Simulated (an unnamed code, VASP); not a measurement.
## InS in two plane-wave programs

One calculation is typed for both programs; each brings its own data sets. How far apart do they land? The cell is taken from a series of runs on this material, whose earlier steps may have relaxed, scaled, displaced or heated it; both programs get it as it stands.

Calculated with the unnamed code; plane waves, with VASP 6.6.1 beside it; LDA.

### 1. Set-up

Symmetry: Pnnm, No. 58, orthorhombic system. The conventional cell has a = 4.443 Å, b = 10.642 Å, c = 3.940 Å, α = 90.00°, β = 90.00°, γ = 90.00°. Nearest to In lie 3 S at 2.56 to 2.58 Å and 1 In at 2.80 Å. Nearest to S lie 3 In at 2.56 to 2.58 Å. Farther neighbours and most contacts between anions are not listed.

Coordinates:

```cif
data_structure
_symmetry_space_group_name_H-M 'P 1'
_symmetry_Int_Tables_number 1
_cell_length_a 4.4430
_cell_length_b 10.6420
_cell_length_c 3.9400
_cell_angle_alpha 90.000
_cell_angle_beta 90.000
_cell_angle_gamma 90.000
_cell_volume 186.29
loop_
_atom_site_label
_atom_site_type_symbol
_atom_site_fract_x
_atom_site_fract_y
_atom_site_fract_z
_atom_site_occupancy
In1 In 0.12500 0.12100 0.00000 1
In2 In 0.87500 0.87900 0.00000 1
In3 In 0.62500 0.37900 0.50000 1
In4 In 0.37500 0.62100 0.50000 1
S5 S 0.99500 0.35500 0.00000 1
S6 S 0.00500 0.64500 0.00000 1
S7 S 0.49500 0.14500 0.50000 1
S8 S 0.50500 0.85500 0.50000 1
```

### 2. VASP: dielectric response, LDA

The response to a field tests empty states and converges slowly with the mesh.

Lines of VASP's logs that name or quote its potential files are left out.

INCAR

```
SYSTEM = InS
PREC = Accurate
ENCUT = 400
EDIFF = 1E-08
NELM = 120
ISMEAR = 0
SIGMA = 0.01
LREAL = .FALSE.
ALGO = Normal
GGA = CA
NBANDS = 47
LORBIT = 11
LWAVE = .FALSE.
LCHARG = .FALSE.
ISIF = 2
LEPSILON = .TRUE.
LASPH = .TRUE.
GGA_COMPAT = .FALSE.
EFERMI = MIDGAP
KPAR = 2
```

POSCAR

```
InS
1.0
    4.4430000000      0.0000000000      0.0000000000
    0.0000000000     10.6420000000      0.0000000000
    0.0000000000      0.0000000000      3.9400000000
In S
4 4
Direct
    0.1250000000      0.1210000000      0.0000000000
    0.8750000000      0.8790000000      0.0000000000
    0.6250000000      0.3790000000      0.5000000000
    0.3750000000      0.6210000000      0.5000000000
    0.9950000000      0.3550000000      0.0000000000
    0.0050000000      0.6450000000      0.0000000000
    0.4950000000      0.1450000000      0.5000000000
    0.5050000000      0.8550000000      0.5000000000
```

KPOINTS

```
Automatic mesh
0
Gamma
6 2 6
0 0 0
```

PAW data sets: In_d and S (LDA family, release 64).

Run with:

```
$ mpirun -np 2 vasp_std
```

Numbers of over 12 decimals in the logs are rounded to 6 here.

Output:

```text
[banner, memory and clock lines left out]
running    2 mpi-ranks, on    1 nodes
 distrk:  each k-point on    1 cores,    2 groups
 distr:  one band on    1 cores,    1 groups

 POSCAR found type information on POSCAR InS
 POSCAR found :  2 types and       8 ions
 LDA part: xc-table for (Slater(with rela. corr.)+CA(PZ))
 , standard interpolation
 POSCAR, INCAR and KPOINTS ok, starting setup
 FFT: planning ... GRIDC
 FFT: planning ... GRID_SOFT
 FFT: planning ... GRID
 WAVECAR not read
 entering main loop
       N       E                     dE             d eps       ncg     rms          rms(c)
DAV:   1     0.750514968351E+03    0.75051E+03   -0.29689E+04  3015   0.164E+03
DAV:   2     0.813327749981E+02   -0.66918E+03   -0.64954E+03  3008   0.455E+02
DAV:   3    -0.300644454380E+02   -0.11140E+03   -0.10815E+03  3797   0.197E+02
DAV:   4    -0.370770473271E+02   -0.70126E+01   -0.69722E+01  3736   0.497E+01
DAV:   5    -0.373253425226E+02   -0.24830E+00   -0.24807E+00  3963   0.893E+00    0.140E+01
DAV:   6    -0.358794424584E+02    0.14459E+01   -0.28782E+00  4091   0.210E+01    0.898E+00
DAV:   7    -0.358408128272E+02    0.38630E-01   -0.13723E+00  4449   0.665E+00    0.199E+00
DAV:   8    -0.358135569016E+02    0.27256E-01   -0.23334E-01  4427   0.443E+00    0.174E+00
DAV:   9    -0.358126542413E+02    0.90266E-03   -0.23270E-02  3809   0.782E-01    0.738E-01
DAV:  10    -0.358118344535E+02    0.81979E-03   -0.48715E-03  4425   0.627E-01    0.453E-01
DAV:  11    -0.358116935719E+02    0.14088E-03   -0.17063E-03  4465   0.397E-01    0.146E-01
DAV:  12    -0.358116749655E+02    0.18606E-04   -0.17780E-04  4520   0.139E-01    0.744E-02
DAV:  13    -0.358116769364E+02   -0.19709E-05   -0.24102E-05  4033   0.269E-02    0.548E-02
DAV:  14    -0.358116746697E+02    0.22668E-05   -0.19743E-05  4240   0.448E-02    0.111E-02
DAV:  15    -0.358116745781E+02    0.91562E-07   -0.26854E-06  4200   0.106E-02    0.985E-03
DAV:  16    -0.358116745601E+02    0.18034E-07   -0.20047E-07  3856   0.195E-03    0.488E-03
DAV:  17    -0.358116745577E+02    0.23874E-08   -0.95587E-09  2256   0.683E-04
   1 F= -.35811675E+02 E0= -.35811675E+02  d E =0.000000E+00
 Linear response reoptimize wavefunctions to high precision
DAV:   1    -0.358116745562E+02    0.15298E-08   -0.38674E-09  2171   0.453E-04
DAV:   2    -0.358116745563E+02   -0.13188E-09   -0.14229E-09  2127   0.305E-04
DAV:   3    -0.358116745564E+02   -0.62755E-10   -0.69730E-10  2113   0.206E-04
 Linear response G [H, r] |phi>, progress :
  Direction:   1
       N       E                     dE             d eps       ncg     rms
RMM:   1    -0.207981537965E+03   -0.20798E+03    0.11580E+03  4187   0.174E+02
RMM:   2    -0.249202344966E+03   -0.41221E+02   -0.15280E+02  5453   0.492E+01
RMM:   3    -0.251797323391E+03   -0.25950E+01   -0.17031E+01  5252   0.185E+01
RMM:   4    -0.251971692531E+03   -0.17437E+00   -0.25570E+00  5518   0.700E+00
RMM:   5    -0.252011069970E+03   -0.39377E-01   -0.51521E-01  5492   0.285E+00
RMM:   6    -0.252013546923E+03   -0.24770E-02   -0.76657E-02  5760   0.108E+00
RMM:   7    -0.252015643766E+03   -0.20968E-02   -0.16226E-02  5879   0.419E-01
RMM:   8    -0.252015860694E+03   -0.21693E-03   -0.34273E-03  6050   0.179E-01
RMM:   9    -0.252015906346E+03   -0.45651E-04   -0.10881E-03  5845   0.836E-02
RMM:  10    -0.252015927375E+03   -0.21029E-04   -0.11499E-04  6078   0.383E-02
RMM:  11    -0.252015934567E+03   -0.71921E-05   -0.26814E-04  5942   0.171E-02
RMM:  12    -0.252015939327E+03   -0.47599E-05   -0.18972E-04  5577   0.920E-03
RMM:  13    -0.252015935253E+03    0.40734E-05   -0.19087E-05  5336   0.568E-03
RMM:  14    -0.252015936286E+03   -0.10333E-05    0.40234E-05  5313   0.411E-03
RMM:  15    -0.252015936304E+03   -0.17182E-07    0.31919E-05  5271   0.338E-03
RMM:  16    -0.252015937133E+03   -0.82945E-06    0.24331E-05  5269   0.300E-03
RMM:  17    -0.252015937210E+03   -0.76791E-07    0.54273E-05  5281   0.282E-03
RMM:  18    -0.252015937251E+03   -0.41303E-07   -0.33862E-05  5339   0.270E-03
RMM:  19    -0.252015937279E+03   -0.28054E-07   -0.41922E-05  5405   0.265E-03
RMM:  20    -0.252015937257E+03    0.22748E-07   -0.51128E-05  5463   0.262E-03
 Linear response G [H, r] |phi>, progress :
  Direction:   2
       N       E                     dE             d eps       ncg     rms
RMM:   1    -0.195886050627E+03   -0.19589E+03    0.15314E+03  4201   0.180E+02
RMM:   2    -0.249991392191E+03   -0.54105E+02   -0.19060E+02  5042   0.542E+01
RMM:   3    -0.254190831449E+03   -0.41994E+01   -0.26851E+01  5307   0.223E+01
RMM:   4    -0.254483733606E+03   -0.29290E+00   -0.27935E+00  5464   0.755E+00
RMM:   5    -0.254521797633E+03   -0.38064E-01   -0.54712E-01  5521   0.308E+00
RMM:   6    -0.254531027691E+03   -0.92301E-02   -0.94009E-02  5868   0.120E+00
RMM:   7    -0.254532748297E+03   -0.17206E-02   -0.18545E-02  5978   0.459E-01
RMM:   8    -0.254533028842E+03   -0.28055E-03   -0.35501E-03  5997   0.178E-01
[...]
RMM:   9    -0.832300708556E+01    0.41515E-08   -0.18020E-05  6086   0.468E-03
RMM:  10    -0.832300712476E+01   -0.39191E-07    0.42370E-06  5220   0.187E-03
RMM:  11    -0.832300712627E+01   -0.15148E-08   -0.48611E-06  4220   0.794E-04
RMM:  12    -0.832300713355E+01   -0.72771E-08    0.20765E-06  3704   0.466E-04
[...]
RMM:   7    -0.464453941371E+01   -0.67836E-02   -0.10027E-03  5550   0.110E-01    0.339E-02
RMM:   8    -0.464554105242E+01   -0.10016E-02   -0.83778E-05  5154   0.521E-02    0.175E-02
RMM:   9    -0.464595452623E+01   -0.41347E-03   -0.46045E-05  5686   0.215E-02    0.165E-02
RMM:  10    -0.464591048919E+01    0.44037E-04   -0.10946E-05  5650   0.813E-03    0.253E-02
RMM:  11    -0.464598457756E+01   -0.74088E-04   -0.24333E-05  5294   0.681E-03    0.139E-02
RMM:  12    -0.464597301817E+01    0.11559E-04   -0.21429E-05  5343   0.298E-03    0.119E-02
RMM:  13    -0.464596966850E+01    0.33497E-05   -0.89186E-06  5955   0.133E-03    0.110E-02
RMM:  14    -0.464596958902E+01    0.79486E-07   -0.14390E-05  5921   0.631E-04    0.104E-02
RMM:  15    -0.464596662508E+01    0.29639E-05   -0.71501E-06  5448   0.446E-04    0.492E-03
RMM:  16    -0.464596748483E+01   -0.85975E-06   -0.92771E-06  5300   0.425E-04    0.528E-03
RMM:  17    -0.464596651013E+01    0.97470E-06   -0.78326E-06  5703   0.506E-04    0.341E-03
RMM:  18    -0.464596657029E+01   -0.60154E-07   -0.82568E-06  5566   0.322E-04    0.159E-03
RMM:  19    -0.464596584467E+01    0.72561E-06   -0.44848E-06  5251   0.314E-04    0.431E-04
RMM:  20    -0.464596582738E+01    0.17294E-07   -0.67364E-06  3872   0.221E-04    0.124E-04
RMM:  21    -0.464596538604E+01    0.44134E-06   -0.43025E-06  3758   0.219E-04    0.133E-05
RMM:  22    -0.464596529933E+01    0.86712E-07   -0.54811E-06  3399   0.205E-04    0.160E-05
RMM:  23    -0.464596512219E+01    0.17713E-06   -0.32366E-06  3017   0.198E-04    0.490E-06
 change of polarisation eV/A/(eV/A) component  1 :     8.872    -0.000     1.665
 dielectric tensor                  component  1 :     9.618    -0.000     1.617
 Linear response to external field, progress :
  Direction:   2
       N       E                     dE             d eps       ncg     rms          rms(c)
RMM:   1    -0.657472731265E+01   -0.65747E+01   -0.37305E+01  4403   0.839E+00
RMM:   2    -0.830289650685E+01   -0.17282E+01   -0.50526E-01  5413   0.228E+00    0.528E+00
RMM:   3    -0.795246341632E+01    0.35043E+00   -0.38572E-01  5329   0.293E+00    0.296E+00
RMM:   4    -0.806275312265E+01   -0.11029E+00   -0.37176E-01  5672   0.240E+00    0.105E+00
RMM:   5    -0.810362008883E+01   -0.40867E-01   -0.22403E-02  5472   0.774E-01    0.552E-01
RMM:   6    -0.813766693441E+01   -0.34047E-01   -0.43900E-03  5729   0.336E-01    0.937E-02
RMM:   7    -0.813388364352E+01    0.37833E-02   -0.73776E-04  5000   0.128E-01    0.597E-02
RMM:   8    -0.813365788983E+01    0.22575E-03   -0.26219E-04  5722   0.632E-02    0.241E-02
RMM:   9    -0.813429036059E+01   -0.63247E-03   -0.64522E-05  5884   0.271E-02    0.226E-02
RMM:  10    -0.813423516776E+01    0.55193E-04    0.42774E-06  5775   0.989E-03    0.294E-02
RMM:  11    -0.813422154934E+01    0.13618E-04   -0.16957E-05  5278   0.575E-03    0.430E-02
RMM:  12    -0.813433198762E+01   -0.11044E-03    0.18528E-05  5684   0.876E-03    0.189E-02
RMM:  13    -0.813425663352E+01    0.75354E-04   -0.35216E-05  5353   0.274E-03    0.145E-02
RMM:  14    -0.813425116799E+01    0.54655E-05    0.98414E-06  5845   0.106E-03    0.130E-02
[...]
RMM:  19    -0.813423305952E+01    0.81255E-06    0.10032E-06  5568   0.380E-04    0.829E-04
RMM:  20    -0.813423359563E+01   -0.53611E-06    0.82534E-07  4696   0.240E-04    0.199E-04
RMM:  21    -0.813423379980E+01   -0.20417E-06    0.99678E-07  4428   0.214E-04    0.386E-05
RMM:  22    -0.813423405214E+01   -0.25234E-06    0.13528E-06  3408   0.182E-04    0.297E-05
RMM:  23    -0.813423415852E+01   -0.10638E-06    0.15984E-06  3511   0.182E-04    0.227E-05
RMM:  24    -0.813423416203E+01   -0.35051E-08    0.15618E-06  3347   0.180E-04    0.145E-05
RMM:  25    -0.813423414505E+01    0.16980E-07    0.18409E-06  3165   0.179E-04    0.117E-05
RMM:  26    -0.813423416570E+01   -0.20655E-07    0.15851E-06  3185   0.179E-04    0.470E-06
 change of polarisation eV/A/(eV/A) component  2 :    -0.000    15.659     0.000
 dielectric tensor                  component  2 :    -0.000    16.210     0.000
 Linear response to external field, progress :
  Direction:   3
       N       E                     dE             d eps       ncg     rms          rms(c)
RMM:   1    -0.396036293177E+01   -0.39604E+01   -0.17247E+01  4155   0.780E+00
RMM:   2    -0.473676489406E+01   -0.77640E+00   -0.26506E-01  5437   0.217E+00    0.369E+00
RMM:   3    -0.451339480984E+01    0.22337E+00   -0.27957E-01  5011   0.173E+00    0.199E+00
RMM:   4    -0.459060082588E+01   -0.77206E-01   -0.31943E-01  5514   0.186E+00    0.474E-01
RMM:   5    -0.460989916382E+01   -0.19298E-01   -0.23438E-02  5025   0.664E-01    0.167E-01
RMM:   6    -0.462747505522E+01   -0.17576E-01   -0.30862E-03  5297   0.313E-01    0.743E-02
RMM:   7    -0.462985884684E+01   -0.23838E-02   -0.10687E-03  5769   0.124E-01    0.295E-02
RMM:   8    -0.462971408397E+01    0.14476E-03   -0.29797E-04  5603   0.631E-02    0.200E-02
RMM:   9    -0.462955527591E+01    0.15881E-03   -0.35640E-05  5522   0.280E-02    0.266E-03
RMM:  10    -0.462933884409E+01    0.21643E-03   -0.69758E-05  5908   0.110E-02    0.304E-03
RMM:  11    -0.462933901107E+01   -0.16698E-06   -0.11757E-05  5751   0.348E-03    0.319E-03
RMM:  12    -0.462932910884E+01    0.99022E-05    0.20255E-07  5994   0.145E-03    0.195E-03
RMM:  13    -0.462931779996E+01    0.11309E-04   -0.27637E-06  5847   0.975E-04    0.176E-03
RMM:  14    -0.462929712917E+01    0.20671E-04   -0.60043E-07  5798   0.806E-04    0.714E-04
RMM:  15    -0.462930373956E+01   -0.66104E-05   -0.30364E-06  5371   0.389E-04    0.410E-04
RMM:  16    -0.462930050263E+01    0.32369E-05   -0.24197E-06  5300   0.276E-04    0.394E-04
RMM:  17    -0.462930100878E+01   -0.50615E-06    0.72942E-07  4236   0.190E-04    0.338E-04
RMM:  18    -0.462930090743E+01    0.10135E-06   -0.13458E-06  3567   0.164E-04    0.249E-04
RMM:  19    -0.462930146288E+01   -0.55544E-06   -0.27782E-07  3469   0.161E-04    0.188E-04
RMM:  20    -0.462930234198E+01   -0.87911E-06    0.62304E-07  4114   0.166E-04    0.631E-05
RMM:  21    -0.462930271028E+01   -0.36830E-06   -0.48318E-07  3211   0.155E-04    0.179E-05
RMM:  22    -0.462930285203E+01   -0.14174E-06   -0.13112E-06  3025   0.154E-04    0.346E-06
 change of polarisation eV/A/(eV/A) component  3 :     1.698     0.000     8.807
 dielectric tensor                  component  3 :     1.649     0.000     9.555
 Born effective charges drift removed
```

OUTCAR, selected parts (step 2):

```text
ion  position               nearest neighbor table
   1  0.125  0.121  0.000-   5 2.56   7 2.58   7 2.58   2 2.80
   2  0.875  0.879  0.000-   6 2.56   8 2.58   8 2.58   1 2.80
   3  0.625  0.379  0.500-   7 2.56   5 2.58   5 2.58   4 2.80
   4  0.375  0.621  0.500-   8 2.56   6 2.58   6 2.58   3 2.80
   5  0.995  0.355  0.000-   1 2.56   3 2.58   3 2.58
   6  0.005  0.645  0.000-   2 2.56   4 2.58   4 2.58
   7  0.495  0.145  0.500-   3 2.56   1 2.58   1 2.58
   8  0.505  0.855  0.500-   4 2.56   2 2.58   2 2.58

  LATTYP: Found a simple orthorhombic cell.
 ALAT       =     3.9400000000
 B/A-ratio  =     1.1276649746
 C/A-ratio  =     2.7010152284

 Subroutine GETGRP returns: Found  8 space group operations
 (whereof  4 operations were pure point group operations)

The static configuration has the point symmetry C_2h.
 The point group associated with its full space group is D_2h.

 Found     32 irreducible k-points:

   k-points           NKPTS =     32   k-points in BZ     NKDIM =     32   number of bands    NBANDS=     47

   dimension x,y,z NGX =    30 NGY =   70 NGZ =   28
   dimension x,y,z NGXF=    60 NGYF=  140 NGZF=   56

   ENCUT  =  400.0 eV  29.40 Ry    5.42 a.u.   7.25 17.35  6.43*2*pi/ulx,y,z

   NELECT =      76.0000    total number of electrons

 k-points in reciprocal lattice and weights: Automatic mesh
   0.00000000  0.00000000  0.00000000       0.014
   0.16666667  0.00000000  0.00000000       0.028
   0.33333333  0.00000000  0.00000000       0.028
   0.50000000  0.00000000  0.00000000       0.014
   0.00000000  0.50000000  0.00000000       0.014
   0.16666667  0.50000000  0.00000000       0.028
   0.33333333  0.50000000  0.00000000       0.028
   0.50000000  0.50000000  0.00000000       0.014
   0.00000000  0.00000000  0.16666667       0.028
[...]
0.33333333  0.50000000  0.50000000       0.028
   0.50000000  0.50000000  0.50000000       0.014

 average (electrostatic) potential at core
       1 -94.7530       2 -94.7530       3 -94.7530       4 -94.7530       5 -86.0843
       6 -86.0843       7 -86.0843       8 -86.0843

  Total       -3.0794827     -4.7037245     -2.6475421      0.0000000      0.0000000      0.0000000
  in kB      -26.4845475    -40.4535525    -22.7697184      0.0000000      0.0000000      0.0000000
  external PRESSURE =     -29.9026061 kB  Pullay stress =       0.0000000 kB

  energy-cutoff  :      400.00
  volume of cell :      186.29
      direct lattice vectors                 reciprocal lattice vectors
     4.443000000  0.000000000  0.000000000     0.225073149  0.000000000  0.000000000
     0.000000000 10.642000000  0.000000000     0.000000000  0.093967299  0.000000000
     0.000000000  0.000000000  3.940000000     0.000000000  0.000000000  0.253807107

 POSITION                                       TOTAL-FORCE (eV/Angst)
 -----------------------------------------------------------------------------------
      0.55537      1.28768      0.00000        -0.004508      0.076271      0.000000
      3.88762      9.35432      0.00000         0.004508     -0.076271      0.000000
      2.77687      4.03332      1.97000        -0.004508     -0.076271     -0.000000
      1.66612      6.60868      1.97000         0.004508      0.076271      0.000000
      4.42078      3.77791      0.00000        -0.083384     -0.470765     -0.000000
      0.02222      6.86409      0.00000         0.083384      0.470765      0.000000
      2.19928      1.54309      1.97000        -0.083384      0.470765      0.000000
      2.24372      9.09891      1.97000         0.083384     -0.470765      0.000000
 -----------------------------------------------------------------------------------
    total drift:                                0.000000     -0.000000     -0.000000

 MACROSCOPIC STATIC DIELECTRIC TENSOR (including local field effects in DFT)
 ------------------------------------------------------
           9.617861     0.000000     0.000000
          -0.000000    16.209753     0.000000
           0.000000     0.000000     9.554672
 ------------------------------------------------------

 PIEZOELECTRIC TENSOR (including local field effects)  for field in x, y, z        (C/m^2)
          XX          YY          ZZ          XY          YZ          ZX
  --------------------------------------------------------------------------------
  x     0.00000     0.00000     0.00000     0.00000     0.00000     0.00000
  y     0.00000     0.00000     0.00000     0.00000     0.00000     0.00000
  z     0.00000     0.00000     0.00000     0.00000     0.00000     0.00000

 BORN EFFECTIVE CHARGES (including local field effects) (in |e|, cummulative output)
 ---------------------------------------------------------------------------------
 ion    1
    1     2.57543    -0.46726     0.00000
    2     0.36270     2.94071     0.00000
    3     0.00000     0.00000     2.94734
 ion    2
    1     2.57543    -0.46726     0.00000
    2     0.36270     2.94071     0.00000
    3     0.00000     0.00000     2.94734
 ion    3
    1     2.57543     0.46726     0.00000
    2    -0.36270     2.94071     0.00000
    3     0.00000     0.00000     2.94734
 ion    4
    1     2.57543     0.46726     0.00000
    2    -0.36270     2.94071     0.00000
    3     0.00000     0.00000     2.94734
 ion    5
    1    -2.57543     0.62853     0.00000
    2     0.50715    -2.94071     0.00000
    3     0.00000     0.00000    -2.94734
 ion    6
    1    -2.57543     0.62853     0.00000
    2     0.50715    -2.94071     0.00000
    3     0.00000     0.00000    -2.94734
 ion    7
    1    -2.57543    -0.62853     0.00000
    2    -0.50715    -2.94071     0.00000
    3     0.00000     0.00000    -2.94734
 ion    8
    1    -2.57543    -0.62853     0.00000
    2    -0.50715    -2.94071     0.00000
    3     0.00000     0.00000    -2.94734
```

The dielectric response converges more slowly with the mesh than energies do, so tensor and charges may still move on a finer one.

(Part 1 of 2 ends here.)

[Lines on the potential files, build, host, timing and source positions are cut from VASP's logs without a mark.]

[Logs are printed without paths, hosts, clocks, repeated set-up lines and the standing remarks that a program may print on its own settings, such as how far it seeks lower states.]

[Hosts, paths, dates, database ids (printed as entryN), source tags and the programs' standing remarks are cut or masked in the printed files.]

[VASP runs that did not converge can be left out without a line of their own.]
